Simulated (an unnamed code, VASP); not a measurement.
# Cross-check of CO2 between VASP and the unnamed code, part 2 of 2

Aim: how closely do two programs agree when they are given the same cell, functional and k mesh? The cell is taken from a series of runs on this material, whose earlier steps may have relaxed, scaled, displaced or heated it; both programs get it as it stands.

VASP 6.6.1 and the unnamed code.

So far: Starting point; VASP: G0W0 gap, PBE.

### 3. The unnamed code: G0W0 gap, PBE

Level of this step: the unnamed code beside VASP: G0W0 on Kohn-Sham DFT, plane waves, PBE (unnamed code).

The unnamed code runs on its PAW soft_1 files.

The same cell, functional and mesh now go to the unnamed code, which takes its cutoff from its data sets.

Input file input.yaml:

```yaml
crystal:
  lattice:
    - [5.4695879136, 0.0, 0.0]
    - [0.0, 5.4695879136, 0.0]
    - [0.0, 0.0, 5.4695879136]
  atoms:
    - { symbol: C, position: [0.0, 0.0, 0.0] }
    - { symbol: C, position: [0.5, 0.0, 0.5] }
    - { symbol: C, position: [0.5, 0.5, 0.0] }
    - { symbol: C, position: [0.0, 0.5, 0.5] }
    - { symbol: O, position: [0.1232437577, 0.1232437577, 0.1232437577] }
    - { symbol: O, position: [0.3767562423, 0.8767562423, 0.6232437577] }
    - { symbol: O, position: [0.6232437577, 0.3767562423, 0.8767562423] }
    - { symbol: O, position: [0.8767562423, 0.6232437577, 0.3767562423] }
    - { symbol: O, position: [0.8767562423, 0.8767562423, 0.8767562423] }
    - { symbol: O, position: [0.6232437577, 0.1232437577, 0.3767562423] }
    - { symbol: O, position: [0.3767562423, 0.6232437577, 0.1232437577] }
    - { symbol: O, position: [0.1232437577, 0.3767562423, 0.6232437577] }
kpoints:
  mp_grid: { grid: [2, 2, 2] }
hamiltonian:
  xc: pbe
  pseudopotentials: { kind: paw, paw: { folder: soft_1 } }
scf:
  occupations: { method: fixed }
gw:
  n_empty_bands: 624
  ecut_chi: 140
  qp_bands: [v4, c4]
  qp_kpoints: band_edges
  screening: { model: contour_deformation }
```

On the command line:

```bash
dft run input.yaml --threads 3 --pin off --max-ram 92160MiB --backend cuda --events-out ev --progress --plain --runs-dir out --devices 1 --max-vram 13GiB
```

Numbers of over 12 decimals in the logs are rounded to 6 here.

Log:

```text
GPUs: using 1 of 1 available (devices: 1).
Engine: dft, x86_64-unknown-linux-gnu
Pseudopotentials: kind: paw
Pseudopotential: C, paw, valence charge 4, recommended cutoff 420 eV (normal), soft_1/C.paw
Pseudopotential: O, paw, valence charge 6, recommended cutoff 420 eV (normal), soft_1/O.paw
Functional definition: PBE
  parameter kappa = 0.804
  parameter beta = 0.066725
  exchange = pbe_x(kappa = kappa, mu = beta*pi^2/3)
  correlation = pbe_c(beta = beta)
concurrent solve slots: 2 of 3 are kept, ahead of what memory takes: no pass of the eigensolver takes more rounds on 2
device memory: the entry about to start is reckoned to put 1.7 GiB on a device that reports 48.3 GiB free (of which the cap on the GPU budget leaves the run 13.0 GiB)
GPU FFT provider: cuFFT
GPU libraries: cuBLAS 13.8.2, cuFFT 12.4.0, cuSOLVER 12.3.4
Crystal: 12 atoms, lattice volume = 163.630 Å³
Basis set: ecut = 420 eV, 3191 PW (Γ)
Bands: 44, of which v1, the nominal top of the filled ones, is band 32 counted from 1 (31 counted from 0)
Symmetry: 24 space group operations
Space group: Pa-3 (ITA 205), of the structure as read, at distance tolerance 5.5e-5 Å
k-points: 4 of 8
Non-local potential: C, projectors of the file, l = 0: 2, l = 1: 2, l = 2: 1
Non-local potential: O, projectors of the file, l = 0: 2, l = 1: 2, l = 2: 1
PAW form: soft (Blöchl's): semilocal exchange-correlation on the pseudo side does not see the compensation charge
PAW one-centre angular grid: C, 110 points (default); XC on 64 Gauss nodes
PAW one-centre angular grid: O, 110 points (default); XC on 64 Gauss nodes
Initial density: superposition of atomic densities (chi_scale 0.1, normalization cell, long waves kept (reshape's long-wave potential 0.02 eV rms))
Initial wavefunctions: pseudopotential atomic-orbital guess
GPU buffer pool allocated for 64000 grid points (all kernels)
GPU transforms: local potential and band sums: pruned to the plane-wave sphere, on 40×40×40
Functional: x = pbe(κ = 0.804, μ = 0.219515), c = pbe(β = 0.066725)
SCF iter   1: F=—  HF=-5542.979199 eV  |F-HF|=—  |Δ(HF+E_count)|=         —  Δρ=1.01e-1  dr2=1.20e1  ethr=3.10e-3  ⟨swp⟩=4.2  Hψ=614  notcnv=0  defer=20
preconditioner: auto → Resta (q_TF=auto, 2.333 Å⁻¹)  ε∞=3.0  [insulator: Δε(μ)=7.882 eV  Ē_g=16.629 eV  n_scr=32 (ndim 8)  ℏωp=23.2 eV  f_vac=0.060  ε∞_Penn≈3.0]
SCF iter   2: F=—  HF=-5539.898382 eV  |F-HF|=—  |Δ(HF+E_count)|=    3.08e0  Δρ=4.25e-2  dr2=1.59e0  ethr=3.10e-3  ⟨swp⟩=3.0  Hψ=377  notcnv=0  defer=27
SCF iter   3: F=—  HF=-5539.538057 eV  |F-HF|=—  |Δ(HF+E_count)|=   3.60e-1  Δρ=1.71e-2  dr2=3.46e-1  ethr=2.49e-3  ⟨swp⟩=2.2  Hψ=273  notcnv=0  defer=26
SCF iter   4: F=—  HF=-5539.484446 eV  |F-HF|=—  |Δ(HF+E_count)|=   5.36e-2  Δρ=4.25e-3  dr2=1.33e-2  ethr=5.41e-4  ⟨swp⟩=2.2  Hψ=302  notcnv=0  defer=34
SCF iter   5: F=—  HF=-5539.491128 eV  |F-HF|=—  |Δ(HF+E_count)|=   6.68e-3  Δρ=5.42e-4  dr2=4.96e-4  ethr=2.07e-5  ⟨swp⟩=2.5  Hψ=275  notcnv=0  defer=36
SCF iter   6: F=—  HF=-5539.491360 eV  |F-HF|=—  |Δ(HF+E_count)|=   2.32e-4  Δρ=2.12e-4  dr2=4.82e-5  ethr=7.75e-7  ⟨swp⟩=2.0  Hψ=295  notcnv=0  defer=34
SCF iter   7: F=—  HF=-5539.491355 eV  |F-HF|=—  |Δ(HF+E_count)|=   4.39e-6  Δρ=4.05e-5  dr2=1.91e-6  ethr=7.54e-8  ⟨swp⟩=2.0  Hψ=261  notcnv=0  defer=23
SCF iter   8: F=-5539.491356 eV  HF=-5539.491356 eV  |F-HF|=4.09e-9  |Δ(HF+E_count)|=   1.77e-7  Δρ=5.68e-6  dr2=3.42e-8  ethr=1.56e-10  ⟨swp⟩=9.2  Hψ=865  notcnv=0
SCF 1 converged in 8 iterations: F = -5539.491356 eV  dr2 = 3.42e-8
  greatest PAW one-centre occupation: 0.883 electrons in one spin orbital (limit 2), on the O atom at site 10 (counted from 0), in its partial waves of l = 0
concurrent solve slots: 2 of 3 are kept, ahead of what memory takes: no pass of the eigensolver takes more rounds on 2
device memory: the entry about to start is reckoned to put 2.1 GiB on a device that reports 49.2 GiB free (of which the cap on the GPU budget leaves the run 13.0 GiB)
NSCF: frozen V_eff on 4 k-points
the band table was solved once the SCF had ended and its energy, with any forces and stress, was formed, with the checks that follow a solve (679 applications of the Hamiltonian). They found nothing against the state; the energy, forces and stress were not computed again (output.eigenvalues in the input reference)
concurrent solve slots: 2 of 3 are kept, ahead of what memory takes: no pass of the eigensolver takes more rounds on 2
device memory: the entry about to start is reckoned to put 3.8 GiB on a device that reports 54.2 GiB free (of which the cap on the GPU budget leaves the run 13.0 GiB)
NSCF: frozen V_eff on 4 k-points
G₀W₀ screening: q 1/4
[... further progress lines ...]
SCF converged after 8 iterations
Free energy (F): -5539.491356 eV
Harris-Foulkes:  -5539.491356 eV  (|F-HF|=4.09e-9)
Internal energy: -5539.491356 eV  (E = F + TS)
E sigma→0 (E₀):  -5539.491356 eV
Fermi energy:    -1.529007 eV
--- Per-component energies (eV) ---
  E_band       = -561.479212
  E_kinetic    = 1680.856450
  E_local      = -4553.659231  (includes V_loc(G=0)·N_el)
  E_nonlocal   = 519.607259
  E_hartree    = 1555.854986
  E_xc         = -744.558588
  E_vxc        = -939.621279  (∫ρ·V_xc dr)
  E_paw        = -1703.608797  (= ΣΔE_a)
  E_vpaw       = -380.390224  (= ΣTr[D̂ρ^β])
  E_aug_tail   = 0.006181  (compensation charges beyond the density's cutoff)
  E_ewald      = -2293.989617
  E_smearing   = -0.000000  (= −TS)
  E_closure    = -0.000000  (closes the sum)
  Σ components = -5539.491356   (vs F -5539.491356, Δ=0.00e0)
--- Band table (eV) ---
  k-point 0: bands = [... 28 lower, -1.7631, -1.7631, -1.5290, -1.5290, 5.3507, 6.3935, 6.3935, 6.3935, ... 8 higher]
  k-point 1: bands = [... 28 lower, -1.8836, -1.8836, -1.6132, -1.6132, 6.3335, 6.3335, 6.5978, 6.5978, ... 8 higher]
  k-point 2: bands = [... 28 lower, -1.8495, -1.8495, -1.8495, -1.8495, 6.3337, 6.3337, 6.3337, 6.3337, ... 8 higher]
  k-point 3: bands = [... 28 lower, -1.9037, -1.9037, -1.9037, -1.9037, 6.3181, 6.3181, 6.3181, 6.3181, ... 8 higher]
--- G₀W₀: contour deformation, 5 samples at zero and on the imaginary axis and 0 off it, 8 q-points, 624 empty bands' worth ---
  eigenvalues of the whole cell's RPA ε∞ on this k-mesh (on a slab, of 1 + 4πα/V) = 1.9657, 1.9657, 1.9657; static W/v taken at q = 0 is 0.508737
  gw.qp_kpoints: band_edges: 4 of 4 stored k-points solved, in 1 pass; an edge of the gap read off the rows below is read off those points alone
    ik  band        ε_KS         Σx   Σc(E_QP)       V_xc       Z   E_QP_lin       E_QP  E_QP is
     0    29     -1.7631   -25.8815     3.2621   -20.4211  0.8139    -3.9986    -3.9613  root
     0    30     -1.7631   -25.8815     3.2621   -20.4211  0.8139    -3.9986    -3.9613  root
     0    31     -1.5290   -26.2377     3.2336   -20.8587  0.8137    -3.7086    -3.6743  root
     0    32     -1.5290   -26.2377     3.2336   -20.8587  0.8137    -3.7086    -3.6743  root
     0    33      5.3507    -6.5781    -3.3361   -11.4033  0.8768     6.8510     6.8398  root
     0    34      6.3935   -11.0229    -3.4291   -17.3197  0.8381     9.3112     9.2613  root
     0    35      6.3935   -11.0229    -3.4291   -17.3197  0.8381     9.3112     9.2613  root
     0    36      6.3935   -11.0229    -3.4291   -17.3197  0.8381     9.3112     9.2613  root
     1    29     -1.8836   -25.7425     3.2855   -20.2363  0.8138    -4.1429    -4.1042  root
     1    30     -1.8836   -25.7425     3.2855   -20.2363  0.8138    -4.1429    -4.1042  root
     1    31     -1.6132   -26.1393     3.2479   -20.7299  0.8136    -3.8100    -3.7747  root
     1    32     -1.6132   -26.1393     3.2479   -20.7299  0.8136    -3.8100    -3.7747  root
     1    33      6.3335   -10.3455    -3.4755   -16.5767  0.8423     9.1345     9.0891  root
     1    34      6.3335   -10.3455    -3.4755   -16.5767  0.8423     9.1345     9.0891  root
     1    35      6.5978   -10.2986    -3.5894   -16.6633  0.8411     9.4213     9.3731  root
     1    36      6.5978   -10.2986    -3.5894   -16.6633  0.8411     9.4213     9.3731  root
     2    29     -1.8495   -25.7964     3.2848   -20.3001  0.8137    -4.0993    -4.0610  root
     2    30     -1.8495   -25.7964     3.2848   -20.3001  0.8137    -4.0993    -4.0610  root
     2    31     -1.8495   -25.7964     3.2848   -20.3001  0.8137    -4.0993    -4.0610  root
     2    32     -1.8495   -25.7964     3.2848   -20.3001  0.8137    -4.0993    -4.0610  root
     2    33      6.3337   -10.2721    -3.4635   -16.4604  0.8431     9.1026     9.0584  root
     2    34      6.3337   -10.2721    -3.4635   -16.4604  0.8431     9.1026     9.0584  root
     2    35      6.3337   -10.2721    -3.4635   -16.4604  0.8431     9.1026     9.0584  root
     2    36      6.3337   -10.2721    -3.4635   -16.4604  0.8431     9.1026     9.0584  root
     3    29     -1.9037   -25.6094     3.2720   -20.1084  0.8143    -4.1716    -4.1326  root
     3    30     -1.9037   -25.6094     3.2720   -20.1084  0.8143    -4.1716    -4.1326  root
     3    31     -1.9037   -25.6094     3.2720   -20.1084  0.8143    -4.1716    -4.1326  root
     3    32     -1.9037   -25.6094     3.2720   -20.1084  0.8143    -4.1716    -4.1326  root
     3    33      6.3181   -10.9124    -3.4105   -17.1674  0.8389     9.2111     9.1626  root
     3    34      6.3181   -10.9124    -3.4105   -17.1674  0.8389     9.2111     9.1626  root
     3    35      6.3181   -10.9124    -3.4105   -17.1674  0.8389     9.2111     9.1626  root
     3    36      6.3181   -10.9124    -3.4105   -17.1674  0.8389     9.2111     9.1626  root
```

It took 8.4 s on 1 × NVIDIA H100 80GB HBM3 (shared by up to 6 runs) with 3 threads of AMD EPYC 7R13 (Zen 3), shared host; peak memory 1.3 GiB.

### 4. Comparison

Known differences besides the potentials themselves: fixed occupations in the unnamed code, narrow Gaussian smearing in VASP; the cutoff is 420 eV in the unnamed code and 440 eV in VASP; VASP leaves aspherical gradient terms in its spheres out (LASPH is not set), the unnamed code keeps them; the unnamed code integrates over frequency by contour deformation, VASP on a grid of NOMEGA points; the unnamed code's G0W0 levels solve the quasiparticle equation, VASP's are linearised. Total energies have different zeros and are not compared.

The two programs side by side:

```
                   quantity  unnamed  VASP  difference
  G0W0 gap on the mesh (eV)   10.51  10.45       +0.06
Kohn-Sham gap under it (eV)    6.88   6.85       +0.03
```

### 5. Outcome

```yaml
difference_in_g0w0_gap_on_the_mesh_g0w0_gap_pbe: 0.061 eV
```

**Reading.** The difference in G0W0 gap on the mesh is 0.061 eV (G0W0 gap, PBE). How closely two codes agree says nothing of how well the functional describes the real material.

[Lines on the potential files, build, host, timing and source positions are cut from VASP's logs without a mark.]

[Logs are printed without paths, hosts, clocks, repeated set-up lines and the standing remarks that a program may print on its own settings, such as how far it seeks lower states.]

[Hosts, paths, dates, database ids (printed as entryN), source tags and the programs' standing remarks are cut or masked in the printed files.]

[VASP runs that did not converge can be left out without a line of their own.]
